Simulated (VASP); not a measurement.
# ThSi2: accuracy against cost in the SCF solver and k-mesh

A convergence test on ThSi2: the SCF solver and k-mesh. The series runs use LDA. The SCF solver tried: ALGO = Normal; ALGO = Fast; ALGO = VeryFast; ALGO = All; ALGO = Damped; AMIX = 0.1, BMIX = 0.01; AMIX = 0.8; IMIX = 1, AMIX = 0.2. The k-mesh tried: 2 2 2; 3 3 2; 4 4 3; 5 5 4; 6 6 5; 8 8 6; 10 10 8; 12 12 10. The start is a cell from a database of measured crystal structures.

Program: VASP 6.6.1. Level of theory: LDA; plane waves and PAW (Th, Si). Results are calculated unless marked as measured.

### Step 1. Starting point

The structure is hexagonal, space group P6/mmm (No. 191). The conventional cell has a = 3.985 Å, b = 3.985 Å, c = 4.220 Å, α = 90.00°, β = 90.00°, γ = 120.00°. Nearest to Th lie 12 Si at 3.12 Å. Nearest to Si lie 3 Si at 2.30 Å and 6 Th at 3.12 Å. Farther neighbours are not listed.

Structure file:

```xyz
3
Lattice="3.9850 0.0000 0.0000 -1.9925 3.4511 0.0000 0.0000 0.0000 4.2200" Properties=species:S:1:pos:R:3 pbc="T T T"
Th    0.0000    0.0000    0.0000
Si    0.0000    2.3007    2.1100
Si    1.9925    1.1504    2.1100
```

### Step 2. SCF solver: ALGO = Normal

All solvers should reach one answer; they differ in cycles and robustness. LDA, the lowest rung, knows the local density alone.

File INCAR:

```
SYSTEM = ThSi2
PREC = Accurate
ENCUT = 400
EDIFF = 1E-06
NELM = 100
ISMEAR = -1
SIGMA = 0.05
LREAL = .FALSE.
ALGO = Normal
GGA = CA
NBANDS = 16
LASPH = .TRUE.
LORBIT = 11
LWAVE = .FALSE.
LCHARG = .FALSE.
KPAR = 4
ISIF = 2
```

File POSCAR:

```
ThSi2
1.0
    3.9850000000      0.0000000000      0.0000000000
   -1.9925000000      3.4511112341      0.0000000000
    0.0000000000      0.0000000000      4.2200000000
Th Si
1 2
Direct
    0.0000000000      0.0000000000      0.0000000000
    0.3333333333      0.6666666667      0.5000000000
    0.6666666667      0.3333333333      0.5000000000
```

File KPOINTS:

```
Automatic mesh
0
Gamma
7 7 5
0 0 0
```

PAW data sets: Th and Si (PBE family, release 64).

Command:

```bash
mpirun -np 4 vasp_std
```

Log:

```text
[banner, memory and clock lines left out]
running    4 mpi-ranks, on    1 nodes
 distrk:  each k-point on    1 cores,    4 groups
 distr:  one band on    1 cores,    1 groups

 POSCAR found type information on POSCAR ThSi
 POSCAR found :  2 types and       3 ions
|                                                                             |
|               ----> ADVICE to this user running VASP <----                  |
|                                                                             |
|     You enforced a specific xc type in the INCAR file but a different       |
|     [... a line on the potential file left out ...]
|     I HOPE YOU KNOW WHAT YOU ARE DOING!                                     |
|                                                                             |

 LDA part: xc-table for (Slater(with rela. corr.)+CA(PZ))
 , standard interpolation
 POSCAR, INCAR and KPOINTS ok, starting setup
 FFT: planning ... GRIDC
 FFT: planning ... GRID_SOFT
 FFT: planning ... GRID
 WAVECAR not read
 entering main loop
       N       E                     dE             d eps       ncg     rms          rms(c)
DAV:   1     0.112609843339E+03    0.11261E+03   -0.74183E+03   768   0.946E+02
DAV:   2    -0.961962962050E+01   -0.12223E+03   -0.11914E+03   912   0.215E+02
DAV:   3    -0.231050682702E+02   -0.13485E+02   -0.12838E+02  1144   0.690E+01
DAV:   4    -0.236233133282E+02   -0.51825E+00   -0.51698E+00  1376   0.148E+01
DAV:   5    -0.236258539845E+02   -0.25407E-02   -0.25399E-02  1152   0.932E-01    0.295E+01
DAV:   6    -0.221606791106E+02    0.14652E+01   -0.51066E+00  1064   0.112E+01    0.213E+01
DAV:   7    -0.221301437284E+02    0.30535E-01   -0.20249E+00  1336   0.813E+00    0.978E+00
DAV:   8    -0.221119926827E+02    0.18151E-01   -0.10173E+00  1064   0.490E+00    0.228E+00
DAV:   9    -0.220833751845E+02    0.28617E-01   -0.30977E-01  1072   0.259E+00    0.599E-01
DAV:  10    -0.220820655481E+02    0.13096E-02   -0.10172E-02  1032   0.696E-01    0.705E-01
DAV:  11    -0.220818720968E+02    0.19345E-03   -0.29242E-03  1296   0.290E-01    0.439E-02
DAV:  12    -0.220818647198E+02    0.73769E-05   -0.60669E-05  1008   0.575E-02    0.113E-01
DAV:  13    -0.220818653602E+02   -0.64041E-06   -0.21289E-05  1264   0.261E-02    0.945E-02
DAV:  14    -0.220818645974E+02    0.76280E-06   -0.98448E-07   760   0.616E-03
   1 F= -.22081865E+02 E0= -.22071611E+02  d E =-.205066E-01
```

It took 11 s on 4 MPI ranks of AMD EPYC 7R43, shared host; peak memory 0.46 GiB; 39 s of CPU time.

The logs omit lines about the potential files and the build; timing stands in the text.

Parts of OUTCAR (step 2):

```text
ion  position               nearest neighbor table
   1  0.000  0.000  0.000-   2 3.12   3 3.12   2 3.12   3 3.12   3 3.12   3 3.12   2 3.12   2 3.12
                             3 3.12   3 3.12   2 3.12   2 3.12
   2  0.333  0.667  0.500-   3 2.30   3 2.30   3 2.30   1 3.12   1 3.12   1 3.12   1 3.12   1 3.12
                             1 3.12
   3  0.667  0.333  0.500-   2 2.30   2 2.30   2 2.30   1 3.12   1 3.12   1 3.12   1 3.12   1 3.12
                             1 3.12

  LATTYP: Found a hexagonal cell.
 ALAT       =     3.9850000000
 C/A-ratio  =     1.0589711418

 Subroutine GETGRP returns: Found 24 space group operations
 (whereof 24 operations were pure point group operations)

The static configuration has the point symmetry D_6h.

 Found     24 irreducible k-points:

   k-points           NKPTS =     24   k-points in BZ     NKDIM =     24   number of bands    NBANDS=     16

   dimension x,y,z NGX =    28 NGY =   28 NGZ =   28
   dimension x,y,z NGXF=    56 NGYF=   56 NGZF=   56

   ENCUT  =  400.0 eV  29.40 Ry    5.42 a.u.   6.50  6.50  6.88*2*pi/ulx,y,z

   NELECT =      20.0000    total number of electrons

 k-points in reciprocal lattice and weights: Automatic mesh
   0.00000000  0.00000000  0.00000000       0.004
   0.14285714 -0.00000000  0.00000000       0.024
   0.28571429  0.00000000  0.00000000       0.024
   0.42857143 -0.00000000  0.00000000       0.024
   0.14285714  0.14285714  0.00000000       0.024
   0.28571429  0.14285714  0.00000000       0.049
   0.42857143  0.14285714  0.00000000       0.024
   0.28571429  0.28571429  0.00000000       0.024
   0.00000000  0.00000000  0.20000000       0.008
[...]
0.42857143  0.14285714  0.40000000       0.049
   0.28571429  0.28571429  0.40000000       0.049

 average (electrostatic) potential at core
       1 -55.6362       2 -79.6361       3 -79.6361

 E-fermi :   9.1545

 k-point     1 :       0.0000    0.0000    0.0000
  band No.  band energies     occupation
    ...
      6       5.6917      2.00000
      7       5.6917      2.00000
      8       6.7875      2.00000
      9       6.8959      2.00000
     10       7.6882      2.00000
     11       9.5457      0.00080
     12       9.5457      0.00080
     13      10.9509      0.00000
     14      10.9509      0.00000
     15      12.0327      0.00000
    ...

 k-point     2 :       0.1429   -0.0000    0.0000
  band No.  band energies     occupation
    ...
      6       4.3851      2.00000
      7       5.6775      2.00000
      8       6.6142      2.00000
      9       7.1078      2.00000
     10       8.5008      2.00000
     11       9.6142      0.00020
     12       9.7005      0.00004
     13      10.3381      0.00000
     14      10.8466      0.00000
     15      11.9870      0.00000
    ...

 k-point     3 :       0.2857    0.0000    0.0000
  band No.  band energies     occupation
    ...
      6       2.6407      2.00000
      7       5.5933      2.00000
      8       6.0720      2.00000
      9       6.8667      2.00000
     10       8.9639      1.95679
     11       9.3550      0.03560
     12      10.2972      0.00000
     13      10.6162      0.00000
     14      11.0634      0.00000
     15      11.9218      0.00000
    ...

  Total        2.0094981      2.0094981     -1.0511849      0.0000000     -0.0000000      0.0000000
  in kB       55.4751449     55.4751449    -29.0195030      0.0000000     -0.0000000      0.0000000
  external PRESSURE =      27.3102623 kB  Pullay stress =       0.0000000 kB

  energy-cutoff  :      400.00
  volume of cell :       58.04
      direct lattice vectors                 reciprocal lattice vectors
     3.985000000  0.000000000  0.000000000     0.250941029  0.144880871  0.000000000
    -1.992500000  3.451111234  0.000000000     0.000000000  0.289761741  0.000000000
     0.000000000  0.000000000  4.220000000     0.000000000  0.000000000  0.236966825

 POSITION                                       TOTAL-FORCE (eV/Angst)
 -----------------------------------------------------------------------------------
      0.00000      0.00000      0.00000         0.000000      0.000000     -0.000000
     -0.00000      2.30074      2.11000         0.000000      0.000000     -0.000000
      1.99250      1.15037      2.11000        -0.000000     -0.000000      0.000000
 -----------------------------------------------------------------------------------
    total drift:                               -0.000000      0.000000      0.000000

  FREE ENERGIE OF THE ION-ELECTRON SYSTEM (eV)
  ---------------------------------------------------
  free  energy   TOTEN  =       -22.0818645974 eV

  energy  without entropy=      -22.0613579739  energy(sigma->0) =      -22.07161129

 total charge
# of ion       s       p       d       f       tot
--------------------------------------------------
    1        2.101   5.811   1.120   0.459   9.491
    2        0.752   0.965   0.000   0.000   1.717
    3        0.752   0.965   0.000   0.000   1.717
--------------------------------------------------
tot          3.605   7.741   1.120   0.459  12.925

[... 3 further parts left out ...]
```

The k-mesh is coarse for a metal. The PAW data sets were made with PBE, a small mismatch for LDA.

This step gave:

| Property | Result |
| --- | --- |
| SCF cycles | 14 |
| electrons | 20 |
| bands | 16 |
| irreducible k-points | 24 |
| symmetry operations | 24 |
| free energy (TOTEN) | -22.08 eV |
| energy at zero smearing | -22.07 eV |
| Fermi energy | 9.155 eV |
| pressure | 2.731 GPa |
| metallic | yes |

The series starts at -7.3572 eV an atom and 2.73 GPa, after 14 cycles in 11 s.

### Step 3. SCF solver: ALGO = Fast

INCAR: that of step 2 with these lines changed.

```diff
@@ -8,3 +8,3 @@
 LREAL = .FALSE.
-ALGO = Normal
+ALGO = Fast
 GGA = CA
```

POSCAR is that of step 2.

KPOINTS is that of step 2.

Command:

```bash
mpirun -np 4 vasp_std
```

Log:

```text
[banner, memory and clock lines left out]
running    4 mpi-ranks, on    1 nodes
[...]
[... a notice as in an earlier step ...]

 LDA part: xc-table for (Slater(with rela. corr.)+CA(PZ))
 , standard interpolation
 POSCAR, INCAR and KPOINTS ok, starting setup
[...]
entering main loop
       N       E                     dE             d eps       ncg     rms          rms(c)
[... 5 cycles as in an earlier step ...]
RMM:   6    -0.221235359212E+02    0.15023E+01   -0.39710E+00   965   0.100E+01    0.228E+01
RMM:   7    -0.222570629773E+02   -0.13353E+00   -0.48476E+00  1119   0.101E+01    0.113E+01
RMM:   8    -0.223519625192E+02   -0.94900E-01   -0.45785E+00   994   0.114E+01    0.876E+00
RMM:   9    -0.220580543662E+02    0.29391E+00   -0.78419E-01   874   0.682E+00    0.148E+00
[...]
RMM:  26    -0.220818665631E+02    0.30609E-04   -0.13554E-04  1274   0.550E-02    0.331E-02
RMM:  27    -0.220818630946E+02    0.34685E-05   -0.37553E-05  1228   0.307E-02    0.191E-02
RMM:  28    -0.220818633019E+02   -0.20734E-06   -0.81210E-06  1012   0.156E-02
   1 F= -.22081863E+02 E0= -.22071615E+02  d E =-.204974E-01
```

Elapsed: 23 s, on 4 MPI ranks; peak memory 0.48 GiB.

From OUTCAR (step 3):

```text
  Total        1.9830886      1.9830886     -1.0739851      0.0000000     -0.0000000      0.0000000
  in kB       54.7460736     54.7460736    -29.6489349      0.0000000     -0.0000000      0.0000000
  external PRESSURE =      26.6144041 kB  Pullay stress =       0.0000000 kB

 POSITION                                       TOTAL-FORCE (eV/Angst)
 -----------------------------------------------------------------------------------
      0.00000      0.00000      0.00000         0.000000      0.000000      0.000000
     -0.00000      2.30074      2.11000        -0.000000     -0.000000      0.000000
      1.99250      1.15037      2.11000         0.000000      0.000000      0.000000
 -----------------------------------------------------------------------------------
    total drift:                               -0.000000      0.000000      0.000000

  FREE ENERGIE OF THE ION-ELECTRON SYSTEM (eV)
  ---------------------------------------------------
  free  energy   TOTEN  =       -22.0818633019 eV

  energy  without entropy=      -22.0613659139  energy(sigma->0) =      -22.07161461

[... 2 parts as in an earlier step ...]

[... 1 further part left out ...]
[key lines of the parts left out:]
E-fermi :   9.1547
```

Against the first of the series the energy stays within 0.01 meV an atom; the pressure moves by -0.07 GPa, after 28 cycles in 23 s.

### Step 4. SCF solver: ALGO = VeryFast

INCAR: that of step 3 with these lines changed.

```diff
@@ -8,3 +8,3 @@
 LREAL = .FALSE.
-ALGO = Fast
+ALGO = VeryFast
 GGA = CA
```

POSCAR is that of step 3.

KPOINTS is that of step 3.

Command:

```bash
mpirun -np 4 vasp_std
```

Log:

```text
[... set-up lines as in an earlier step ...]
 entering main loop
       N       E                     dE             d eps       ncg     rms          rms(c)
RMM:   1     0.114609307948E+03    0.11461E+03   -0.52288E+03   384   0.770E+02
RMM:   2     0.280878684911E+02   -0.86521E+02   -0.10457E+03   384   0.189E+02
RMM:   3    -0.502596886200E+01   -0.33114E+02   -0.32154E+02   384   0.103E+02
RMM:   4    -0.151602490339E+02   -0.10134E+02   -0.95290E+01   384   0.876E+01
[...]
RMM:  35    -0.220818583605E+02   -0.12186E-05   -0.12596E-05   821   0.138E-02    0.407E-03
RMM:  36    -0.220818593419E+02   -0.98138E-06   -0.10168E-05   789   0.124E-02    0.364E-03
RMM:  37    -0.220818601298E+02   -0.78791E-06   -0.82810E-06   776   0.114E-02
   1 F= -.22081860E+02 E0= -.22071611E+02  d E =-.204980E-01
```

Wall time 26 s (4 MPI ranks); peak memory 0.48 GiB; 98 s of CPU time.

From OUTCAR (step 4):

```text
  Total        1.9919790      1.9919790     -1.0662960      0.0000000      0.0000000      0.0000000
  in kB       54.9915039     54.9915039    -29.4366652      0.0000000      0.0000000      0.0000000
  external PRESSURE =      26.8487809 kB  Pullay stress =       0.0000000 kB

 POSITION                                       TOTAL-FORCE (eV/Angst)
 -----------------------------------------------------------------------------------
      0.00000      0.00000      0.00000        -0.000000      0.000000     -0.000000
     -0.00000      2.30074      2.11000         0.000000     -0.000000     -0.000000
      1.99250      1.15037      2.11000        -0.000000      0.000000      0.000000
 -----------------------------------------------------------------------------------
    total drift:                               -0.000000      0.000000      0.000000

  FREE ENERGIE OF THE ION-ELECTRON SYSTEM (eV)
  ---------------------------------------------------
  free  energy   TOTEN  =       -22.0818601298 eV

  energy  without entropy=      -22.0613621309  energy(sigma->0) =      -22.07161113

[... 2 parts as in an earlier step ...]

[... 1 further part left out ...]
[key lines of the parts left out:]
E-fermi :   9.1547
```

Against the first of the series the energy stays within 0.01 meV an atom; the pressure moves by -0.05 GPa, after 37 cycles in 26 s.

### Step 5. SCF solver: ALGO = All

INCAR: that of step 4 with these lines changed.

```diff
@@ -8,3 +8,3 @@
 LREAL = .FALSE.
-ALGO = VeryFast
+ALGO = All
 GGA = CA
```

POSCAR is that of step 4.

KPOINTS is that of step 4.

Command:

```bash
mpirun -np 4 vasp_std
```

Log:

```text
[... set-up lines as in an earlier step ...]
 entering main loop
       N       E                     dE             d eps       ncg     rms           ort
DAV:   1     0.112609843339E+03    0.11261E+03   -0.80002E+03   384   0.989E+02
DAV:   2    -0.961962962050E+01   -0.12223E+03   -0.11914E+03   384   0.215E+02
DAV:   3    -0.231050682702E+02   -0.13485E+02   -0.12838E+02   384   0.690E+01
DAV:   4    -0.236233133282E+02   -0.51825E+00   -0.51698E+00   384   0.148E+01
DAV:   5    -0.236258539845E+02   -0.25407E-02   -0.25399E-02   384   0.932E-01
SDA:   6    -0.194868126226E+02    0.41390E+01   -0.25399E-02   384   0.954E+01   0.000E+00
 gam= 0.000 g(H,U,f)=  0.794E+01 0.144E+01 0.165E+00 ort(H,U,f) = 0.000E+00 0.000E+00 0.000E+00
 gam= 0.000 trial= 0.400  step=  0.4712 mean=  0.4000
CGA:   7    -0.217181190665E+02   -0.22313E+01   -0.22478E+01   384   0.741E+00  -0.276E+00
 gam= 0.078 g(H,U,f)=  0.703E+00 0.366E-01 0.110E-02 ort(H,U,f) =-0.503E+00 0.216E+00 0.114E-01
 gam= 0.078 trial= 0.407  step=  0.7408 mean=  0.4071
[...]
gam= 0.335 trial= 0.654  step=  0.8503 mean=  0.6536
CGA:  17    -0.220818548502E+02   -0.10122E-04   -0.10122E-04   384   0.851E-05   0.620E-08
 gam= 0.357 g(H,U,f)=  0.750E-05 0.865E-06 0.149E-06 ort(H,U,f) = 0.838E-06-0.699E-06-0.133E-06
 gam= 0.357 trial= 0.673  step=  0.9474 mean=  0.6733
CGA:  18    -0.220818588835E+02   -0.40333E-05   -0.40342E-05   384   0.422E-05  -0.616E-08
 gam= 0.495 g(H,U,f)=  0.393E-05 0.261E-06 0.231E-07 ort(H,U,f) =-0.192E-06 0.168E-06 0.179E-07
 gam= 0.495 trial= 0.701  step=  1.0443 mean=  0.7007
CGA:  19    -0.220818610847E+02   -0.22012E-05   -0.21995E-05   384   0.230E-05   0.293E-08
 gam= 0.546 g(H,U,f)=  0.213E-05 0.167E-06 0.754E-08 ort(H,U,f) =-0.459E-07 0.343E-07 0.146E-07
 gam= 0.546 trial= 0.735  step=  1.0388 mean=  0.7351
CGA:  20    -0.220818622820E+02   -0.11972E-05   -0.11964E-05   384   0.117E-05   0.489E-08
 gam= 0.509 g(H,U,f)=  0.108E-05 0.751E-07 0.133E-07 ort(H,U,f) = 0.123E-06-0.100E-06-0.181E-07
 gam= 0.509 trial= 0.765  step=  1.1466 mean=  0.7654
CGA:  21    -0.220818629560E+02   -0.67408E-06   -0.67373E-06   384   0.721E-06   0.108E-08
 gam= 0.615 g(H,U,f)=  0.655E-06 0.605E-07 0.580E-08 ort(H,U,f) = 0.123E-07-0.106E-07-0.661E-09
 gam= 0.615 trial= 0.804  step=  1.2062 mean=  0.8036
 final diagonalization occupied
   1 F= -.22081863E+02 E0= -.22071614E+02  d E =-.204984E-01
```

Elapsed: 14 s, on 4 MPI ranks; peak memory 0.5 GiB.

OUTCAR, selected parts (step 5):

```text
  Total        1.9902856      1.9902856     -1.0675515     -0.0000000     -0.0000000     -0.0000000
  in kB       54.9447563     54.9447563    -29.4713265     -0.0000000     -0.0000000     -0.0000000
  external PRESSURE =      26.8060620 kB  Pullay stress =       0.0000000 kB

 POSITION                                       TOTAL-FORCE (eV/Angst)
 -----------------------------------------------------------------------------------
      0.00000      0.00000      0.00000        -0.000000      0.000000     -0.000000
     -0.00000      2.30074      2.11000        -0.000000     -0.000000     -0.000000
      1.99250      1.15037      2.11000         0.000000      0.000000      0.000000
 -----------------------------------------------------------------------------------
    total drift:                               -0.000000      0.000000      0.000000

  FREE ENERGIE OF THE ION-ELECTRON SYSTEM (eV)
  ---------------------------------------------------
  free  energy   TOTEN  =       -22.0818629560 eV

  energy  without entropy=      -22.0613645629  energy(sigma->0) =      -22.07161376

[... 2 parts as in an earlier step ...]

[... 1 further part left out ...]
[key lines of the parts left out:]
E-fermi :   9.1546
```

Against the first of the series the energy stays within 0.01 meV an atom; the pressure moves by -0.05 GPa, after 21 cycles in 14 s.

(Part 1 of 3 ends here.)

[Lines on the potential files, build, host, timing and source positions are cut from VASP's logs without a mark.]

[Logs are printed without paths, hosts, clocks, repeated set-up lines and the standing remarks that a program may print on its own settings, such as how far it seeks lower states.]

[Hosts, paths, dates, database ids (printed as entryN), source tags and the programs' standing remarks are cut or masked in the printed files.]

[A measured line is paired with the nearest computed mode of its activity, which favours agreement.]

[In band tables of VASP the shares of atoms and orbitals are scaled to a sum of 1 inside the atoms' spheres.]
